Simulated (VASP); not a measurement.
# Si31S (a cell with a defect) in VASP: further runs

Aim: see how the results for Si31S (a cell with a defect) move with the level of theory and the settings. Levels: PBE, LDA. Tasks: single point.

Program: VASP 6.6.1. These are calculated values, not measurements. Logs are shortened: lines on timing, memory, paths and dates and some standing lists are left out, and cuts for length are marked.

## Step 1: The cell of the first run

The cell holds a defect, 32 atoms: a = 9.474 Å, b = 9.474 Å, c = 9.474 Å, α = 109.47°, β = 109.47°, γ = 109.47°.

## Step 2: Single point, PBE

INCAR

```
PREC = Accurate
ENCUT = 400
EDIFF = 1E-6
ISMEAR = -1
SIGMA = 0.01
LREAL = Auto
LASPH = True
NELM = 120
ALGO = Normal
ISIF = 2
LWAVE = False
LCHARG = False
GGA = PE
NBANDS = 87
GGA_COMPAT = False
```

KPOINTS

```
regular mesh
0
Gamma
  1 1 1
```

POSCAR

```
Si31S
1.0
   -5.4697269702      5.4697269702      5.4697269702
    5.4697269702     -5.4697269702      5.4697269702
    5.4697269702      5.4697269702     -5.4697269702
Si S
31 1
Direct
   -0.0005056154     -0.0009248079      0.2500810506
   -0.0004915035      0.2497969021     -0.0005259722
   -0.0007817251      0.4988459133      0.7497951413
   -0.0007941856      0.7496341352      0.4993276530
    0.2498004415     -0.0008768334     -0.0004683660
    0.2486290780      0.2483362130      0.7484179761
    0.2387115889      0.4990451569      0.4991897348
    0.2484393887      0.7481399355      0.2484628064
    0.4992267104     -0.0013904186      0.7498920932
    0.4993737884      0.2384232037      0.4995881489
    0.4991899132      0.4992126403      0.2387078081
    0.4993806762      0.7496881542     -0.0007660026
    0.7495348304     -0.0012027238      0.4991902045
    0.7484196968      0.2483848359      0.2486769127
    0.7494736355      0.4987982827     -0.0008833259
    0.7597805192      0.7596214607      0.7599311735
   -0.0009738454     -0.0011685856      0.4991634375
   -0.0016368607      0.2481489028      0.2484250482
   -0.0011058191      0.4986984496     -0.0008881644
   -0.0000511770      0.7489049286      0.7492706437
    0.2487703966     -0.0015877653      0.2489164764
    0.2485886333      0.2484369602     -0.0014710554
    0.2495190739      0.4991631386      0.7500330798
    0.2492068339      0.7496781752      0.4992131408
    0.4990910894     -0.0011632888     -0.0007585868
    0.4990862155      0.2485966116      0.7499138628
    0.4990412973      0.7496780198      0.2489696099
    0.7493534586     -0.0001636802      0.7494710319
    0.7499193491      0.2489991230      0.4993502510
    0.7499669015      0.4991808588      0.2494084986
    0.7493266372      0.7491198971      0.0001534867
    0.4991206018      0.4991220309      0.4993198019
```

Potentials or basis: VASP PAW PBE potentials, release 64 (Si, S).

The run is started by

```console
$ cat potpaw_PBE.64/Si/POTCAR potpaw_PBE.64/S/POTCAR > POTCAR
$ mpirun -np 1 vasp_gam > vasp.out
```

OUTCAR:

```text
PREC = Accurate
   ENCUT = 400
   EDIFF = 1E-6
   ISMEAR = -1
   LREAL = Auto
   LASPH = True
   NELM = 120
   ISIF = 2
   GGA = PE

 ion  position               nearest neighbor table
   1  0.999  0.999  0.250-  17 2.36  21 2.37  18 2.37  31 2.37
   2  1.000  0.250  0.999-  19 2.36  22 2.37  18 2.37  28 2.37
   3  0.999  0.499  0.750-  19 2.36  29 2.37  20 2.37  23 2.37
   4  0.999  0.750  0.499-  17 2.36  30 2.37  20 2.37  24 2.37
   5  0.250  0.999  1.000-  25 2.36  21 2.37  22 2.37  20 2.37
   6  0.249  0.248  0.748-  17 2.36  26 2.37  23 2.37  22 2.37
[... 24 lines left out ...]
  31  0.749  0.749  0.000-  16 2.34  12 2.37   1 2.37  15 2.37
  32  0.499  0.499  0.499-   7 2.47  16 2.47  11 2.47  10 2.47

  LATTYP: Found a body centered cubic cell.
 ALAT       =    10.9394539404

  Lattice vectors:

 A1 = (  -5.4697269702,   5.4697269702,   5.4697269702)
 A2 = (   5.4697269702,  -5.4697269702,   5.4697269702)
 A3 = (   5.4697269702,   5.4697269702,  -5.4697269702)

Analysis of symmetry for initial positions (statically):
=====================================================================
 Subroutine PRICEL returns:
 Original cell was already a primitive cell.

 Routine SETGRP: Setting up the symmetry group for a
 body centered cubic supercell.

 Subroutine GETGRP returns: Found  1 space group operations
 (whereof  1 operations were pure point group operations)
 out of a pool of 48 trial point group operations.

The static configuration has the point symmetry C_1 .

Analysis of symmetry for dynamics (positions and initial velocities):
=====================================================================
 Subroutine PRICEL returns:
 Original cell was already a primitive cell.

 Routine SETGRP: Setting up the symmetry group for a
 body centered cubic supercell.

 Subroutine GETGRP returns: Found  1 space group operations
 (whereof  1 operations were pure point group operations)
 out of a pool of 48 trial point group operations.

The dynamic configuration has the point symmetry C_1 .

 Subroutine INISYM returns: Found  1 space group operations
 (whereof  1 operations are pure point group operations),
 and found     1 'primitive' translations

----------------------------------------------------------------------------------------

                                     Primitive cell

  volume of cell :     654.5713

  direct lattice vectors                    reciprocal lattice vectors
    -5.469726970  5.469726970  5.469726970     0.000000000  0.091412241  0.091412241
     5.469726970 -5.469726970  5.469726970     0.091412241  0.000000000  0.091412241
     5.469726970  5.469726970 -5.469726970     0.091412241  0.091412241  0.000000000

  length of vectors
     9.473845016  9.473845016  9.473845016     0.129276431  0.129276431  0.129276431

  position of ions in fractional coordinates (direct lattice)
     0.999494385  0.999075192  0.250081051
     0.999508496  0.249796902  0.999474028
     0.999218275  0.498845913  0.749795141
     0.999205814  0.749634135  0.499327653
     0.249800441  0.999123167  0.999531634
     0.248629078  0.248336213  0.748417976
[... 24 lines left out ...]
     0.749326637  0.749119897  0.000153487
     0.499120602  0.499122031  0.499319802

  ion indices of the primitive-cell ions
   primitive index   ion index
                 1           1
                 2           2
                 3           3
                 4           4
                 5           5
                 6           6
[... 24 lines left out ...]
                31          31
                32          32

----------------------------------------------------------------------------------------

 KPOINTS: regular mesh

Automatic generation of k-mesh.
 Grid dimensions read from file:
 generate k-points for:    1    1    1

 Generating k-lattice:

  Cartesian coordinates                     Fractional coordinates (reciprocal lattice)
     0.000000000  0.091412241  0.091412241     1.000000000  0.000000000  0.000000000
     0.091412241  0.000000000  0.091412241     0.000000000  1.000000000  0.000000000
     0.091412241  0.091412241  0.000000000     0.000000000  0.000000000  1.000000000

  Length of vectors
     0.129276431  0.129276431  0.129276431

  Shift w.r.t. Gamma in fractional coordinates (k-lattice)
     0.000000000  0.000000000  0.000000000

 Subroutine IBZKPT returns following result:
 ===========================================

 Found      1 irreducible k-points:

 Following reciprocal coordinates:
            Coordinates               Weight
  0.000000  0.000000  0.000000      1.000000
   k-points           NKPTS =      1   k-points in BZ     NKDIM =      1   number of bands    NBANDS=     87
   number of dos      NEDOS =    301   number of ions     NIONS =     32
   total plane-waves  NPLWV = 262144
   dimension x,y,z NGX =    64 NGY =   64 NGZ =   64
   dimension x,y,z NGXF=   128 NGYF=  128 NGZF=  128
   ions per type =              31   1
   NGX,Y,Z   is equivalent  to a cutoff of  11.23, 11.23, 11.23 a.u.
   NGXF,Y,Z  is equivalent  to a cutoff of  22.46, 22.46, 22.46 a.u.
 SYSTEM =  unknown system
   PREC   = accura    normal or accurate (medium, high low for compatibility)
   ISTART =      0    job   : 0-new  1-cont  2-samecut
   ICHARG =      2    charge: 1-file 2-atom 10-const
   ISPIN  =      1    spin polarized calculation?
   LNONCOLLINEAR =      F non collinear calculations
   LSORBIT =      F    spin-orbit coupling
   LASPH  =      T    aspherical Exc in radial PAW
   ENCUT  =  400.0 eV  29.40 Ry    5.42 a.u.  15.45 15.45 15.45*2*pi/ulx,y,z
   NELM   =    120;   NELMIN=  2; NELMDL= -5     # of ELM steps
   EDIFF  = 0.1E-05   stopping-criterion for ELM
   LREAL  =      T    real-space projection
   EDIFFG = 0.1E-04   stopping-criterion for IOM
   NSW    =      0    number of steps for IOM
   IBRION =     -1    ionic relax: 0-MD 1-quasi-New 2-CG
   NFREE  =      0    steps in history (QN), initial steepest desc. (CG)
   ISIF   =      2    stress and relaxation
   ISYM   =      2    0-nonsym 1-usesym 2-fastsym
   POTIM  = 0.5000    time-step for ionic-motion
   TEBEG  =    0.0;   TEEND  =   0.0 temperature during run
   PSTRESS=    0.0 pullay stress
   NELECT =     130.0000    total number of electrons
   NUPDOWN=      -1.0000    fix difference up-down
   EMIN   =  10.00;   EMAX   =-10.00  energy-range for DOS
   EFERMI =   0.00;   METHOD = LEGACY
   ISMEAR =    -1;   SIGMA  =   0.01  broadening in eV -4-tet -1-fermi 0-gaus
   EFERMI_NEDOS =   21; number of points for ismear=-14 and -15
   IALGO  =     38    algorithm
   IMIX   =      4    mixing-type and parameters
     AMIX     =   0.40;   BMIX     =  1.00
     AMIX_MAG =   1.60;   BMIX_MAG =  1.00
  volume/ion in A,a.u.               =      20.46       138.04
  Fermi-wavevector in a.u.,A,eV,Ry     =   0.955147  1.804966 12.412679  0.912306
  Thomas-Fermi vector in A             =   2.083958
   LORBIT       =      0    0 simple, 1 ext, 2 COOP (PROOUT), +10 PAW based schemes
   GGA     = PE    functional components
   LHFCALC =     F    Hartree Fock is set to
   AEXX    =    0.0000 exact exchange contribution
   IVDW    =     0    specifies the selected vdW correction
   LEPSILON=     F    determine dielectric tensor
   LRPA    =     F    only Hartree local field effects (RPA)
 non-spin polarized calculation
  energy-cutoff  :      400.00
  volume of cell :      654.57
 maximum number of plane-waves:      5997
 NGX is ok and might be reduce to    64
   NGX = 31   NGY = 31   NGZ = 31

 number of electron     129.9999982 magnetization

 Free energy of the ion-electron system (eV)
  ---------------------------------------------------
  ext. energy  EPLUGINS =         0.00000000
  ---------------------------------------------------
  free energy    TOTEN  =      -167.45189447 eV

  energy without entropy =     -167.45189447  energy(sigma->0) =     -167.45189447

 E-fermi :   5.9767     XC(G=0):  -9.3171

 val. band max:        5.7170358805   @ k =   0.0000   0.0000   0.0000
 cond. band min:       6.3197682424   @ k =   0.0000   0.0000   0.0000
 fundamental gap:      0.6027323619
 Fermi energy:         5.9766968770

 k-point     1 :       0.0000    0.0000    0.0000
  band No.  band energies     occupation
      1      -8.6129      2.00000
      2      -5.9914      2.00000
      3      -4.3268      2.00000
      4      -4.3245      2.00000
      5      -4.3230      2.00000
      6      -4.1608      2.00000
[... 69 lines left out ...]
     76       8.0429      0.00000
     77       8.0435      0.00000
 [bands above 77 left out]

------------------------ aborting loop because EDIFF is reached ----------------------------------------

  FORCE on cell =-STRESS in cart. coord.  units (eV):
  Direction    XX          YY          ZZ          XY          YZ          ZX
  --------------------------------------------------------------------------------------
  -------------------------------------------------------------------------------------
  Total        1.8633631      1.8945426      1.8826989     -0.0014321     -0.0567327      0.0137662
  in kB        4.5609062      4.6372234      4.6082339     -0.0035052     -0.1388631      0.0336951
  external PRESSURE =       4.6021212 kB  Pullay stress =       0.0000000 kB

 VOLUME and BASIS-vectors are now :
 -----------------------------------------------------------------------------
  energy-cutoff  :      400.00
  volume of cell :      654.57
      direct lattice vectors                 reciprocal lattice vectors
    -5.469726970  5.469726970  5.469726970     0.000000000  0.091412241  0.091412241
     5.469726970 -5.469726970  5.469726970     0.091412241  0.000000000  0.091412241
     5.469726970  5.469726970 -5.469726970     0.091412241  0.091412241  0.000000000

 POSITION                                       TOTAL-FORCE (eV/Angst)
 -----------------------------------------------------------------------------------
      1.36558      1.37017      9.56375        -0.276147     -0.289893      0.211307
      1.36613      9.56757      1.36651        -0.286095      0.206429     -0.292676
      1.36427      6.83807      4.09283        -0.272917     -0.206205      0.284430
      1.36610      4.09627      6.83449        -0.280054      0.285788     -0.212755
      9.56576      1.36857      1.36411         0.205491     -0.282500     -0.272996
      4.09204      4.09524     -1.37538         0.286520      0.278057      0.202712
[... 24 lines left out ...]
     -0.00029      0.00197      8.19525         0.018159      0.038964     -0.074906
      2.73115      2.73114      2.72897        -0.002981      0.001335     -0.001586
 -----------------------------------------------------------------------------------
    total drift:                               -0.031411     -0.016519     -0.035456

  FREE ENERGIE OF THE ION-ELECTRON SYSTEM (eV)
  ---------------------------------------------------
  free  energy   TOTEN  =      -167.4518944748 eV

  energy  without entropy=     -167.4518944748  energy(sigma->0) =     -167.45189447
```

It took 52 s on 1 thread of Intel Xeon Platinum 8559C (Emerald Rapids), shared host; peak memory 0.52 GiB.

Results:

```yaml
Free_energy: -167.4519 eV
Pressure: 0.5 GPa
Largest_force: 0.616 eV/Å
Band_gap_on_the_k_mesh: 0.60 eV
```

Forces in eV/Å, atoms in the order of the input:
```
Si  -0.276 -0.290  0.211
Si  -0.286  0.206 -0.293
Si  -0.273 -0.206  0.284
Si  -0.280  0.286 -0.213
Si   0.205 -0.282 -0.273
Si   0.287  0.278  0.203
Si   0.350 -0.355 -0.362
Si   0.285  0.210  0.280
Si  -0.203 -0.287  0.286
Si  -0.355  0.348 -0.345
Si  -0.359 -0.345  0.354
Si  -0.213  0.279 -0.282
Si   0.278 -0.275 -0.206
Si   0.212  0.278  0.285
Si   0.279 -0.210 -0.272
Si   0.345  0.359  0.357
Si   0.014 -0.002  0.000
Si  -0.062 -0.017 -0.030
Si   0.009 -0.010  0.013
Si  -0.066  0.034  0.027
Si  -0.042 -0.085 -0.034
Si  -0.043 -0.025 -0.075
Si   0.026  0.067 -0.044
Si   0.026 -0.037  0.076
Si   0.015 -0.007  0.001
Si   0.085  0.040 -0.035
Si   0.088 -0.026  0.026
Si   0.024 -0.077  0.037
Si  -0.045  0.034  0.078
Si  -0.042  0.074  0.022
Si   0.018  0.039 -0.075
S   -0.003  0.001 -0.002
```

Levels at points of the mesh, in eV from the valence-band top:
```csv
k point,band 63,band 64,band 65,band 66,band 67,band 68
"(0.00, 0.00, 0.00)",-0.22,-0.22,0.00,0.60,0.60,0.61
```

Caveat: the k points lie up to 0.81 Å⁻¹ apart.

## Step 3: Single point, PBE

INCAR, as its differences from that of step 2:

```diff
@@ -14,2 +14,3 @@
 NBANDS = 87
+NELECT = 128.0
 GGA_COMPAT = False
```

KPOINTS

```
Automatic mesh
0
Gamma
  1 1 1
```

POSCAR

```
Si31S
1.0
   -5.4697269702      5.4697269702      5.4697269702
    5.4697269702     -5.4697269702      5.4697269702
    5.4697269702      5.4697269702     -5.4697269702
Si S
31 1
Direct
   -0.0002778253     -0.0003439857      0.2499136804
   -0.0003582406      0.2496426016     -0.0002911173
    0.0022719607      0.5008532229      0.7512089808
    0.0020442274      0.7508801111      0.5009392244
    0.2498087120     -0.0004756357     -0.0002767307
    0.2507983154      0.2505838222      0.7520635293
    0.2435085573      0.5008713099      0.5010219731
    0.2507846135      0.7518745261      0.2508138314
    0.5009053930      0.0019870566      0.7511765707
    0.5009393457      0.2433005878      0.5009422776
    0.5008856495      0.5007434264      0.2437864379
    0.5009587978      0.7508940239      0.0023160362
    0.7510729387      0.0020556374      0.5010522711
    0.7518845330      0.2505707246      0.2507605132
    0.7510990801      0.5008076801      0.0022248531
    0.7582478956      0.7580497816      0.7582861745
    0.0009097114      0.0007935096      0.5009654274
    0.0006998570      0.2475471995      0.2476673957
    0.0009330127      0.5007640701      0.0010040978
    0.0011483592      0.7476862950      0.7478643256
    0.2475735681      0.0005594918      0.2476250768
    0.2476037665      0.2474521881      0.0007927802
    0.2541199269      0.5007602662      0.7543722339
    0.2540065759      0.7541875363      0.5009846742
    0.5008427694      0.0006642969      0.0009976422
    0.5009627485      0.2538803917      0.7543104766
    0.5009464268      0.7540726743      0.2541793842
    0.7477577994      0.0009389594      0.7478887573
    0.7543530244      0.2539479053      0.5010155717
    0.7541394935      0.5007163565      0.2540692290
    0.7478470261      0.7476982455      0.0011861496
    0.5009178459      0.5007388008      0.5009585833
```

Potentials or basis: VASP PAW PBE potentials, release 64 (Si, S).

The run is started by

```console
$ cat potpaw_PBE.64/Si/POTCAR potpaw_PBE.64/S/POTCAR > POTCAR
$ mpirun -np 1 vasp_gam > vasp.out
```

It took 60 s on 1 thread of Intel Xeon Platinum 8559C (Emerald Rapids), shared host; peak memory 0.53 GiB.

It converged, with:

```
Free energy   : -178.8878 eV
Largest force : 0.240 eV/Å
```

Forces on the atoms (eV/Å):
```
Si  -0.034 -0.033  0.067
Si  -0.033  0.072 -0.032
Si  -0.035 -0.073  0.032
Si  -0.035  0.034 -0.065
Si   0.072 -0.033 -0.034
Si   0.033  0.034  0.070
Si   0.134 -0.134 -0.136
Si   0.035  0.071  0.031
Si  -0.068 -0.034  0.034
Si  -0.134  0.136 -0.133
Si  -0.138 -0.140  0.138
Si  -0.073  0.034 -0.032
Si   0.031 -0.033 -0.068
Si   0.069  0.038  0.036
Si   0.035 -0.070 -0.035
Si   0.139  0.135  0.139
Si   0.001  0.001 -0.002
Si  -0.014  0.006  0.004
Si   0.000  0.001  0.002
Si  -0.016 -0.007 -0.011
Si   0.006 -0.015  0.007
Si   0.008  0.006 -0.015
Si  -0.008  0.013  0.008
Si  -0.009  0.006  0.013
Si   0.000  0.000  0.003
Si   0.017 -0.008  0.006
Si   0.018  0.007 -0.007
Si  -0.011 -0.015 -0.008
Si   0.009 -0.009  0.013
Si   0.005  0.014 -0.005
Si  -0.005 -0.006 -0.017
S    0.001  0.001 -0.004
```

Levels at points of the mesh, in eV from the Fermi level:
```
           k point  band 61  band 62  band 63  band 64  band 65  band 66  band 67  band 68
(0.00, 0.00, 0.00)    -1.16    -0.09    -0.09    -0.09     0.08     0.72     0.73     0.73
```

Caveat: the k points lie up to 0.81 Å⁻¹ apart; the cell carries a net charge on a neutralising background, which shifts energy and pressure; the cell is charged against a uniform background, so pressure and absolute levels hang on convention.

(Continued in part 2 of 2.)
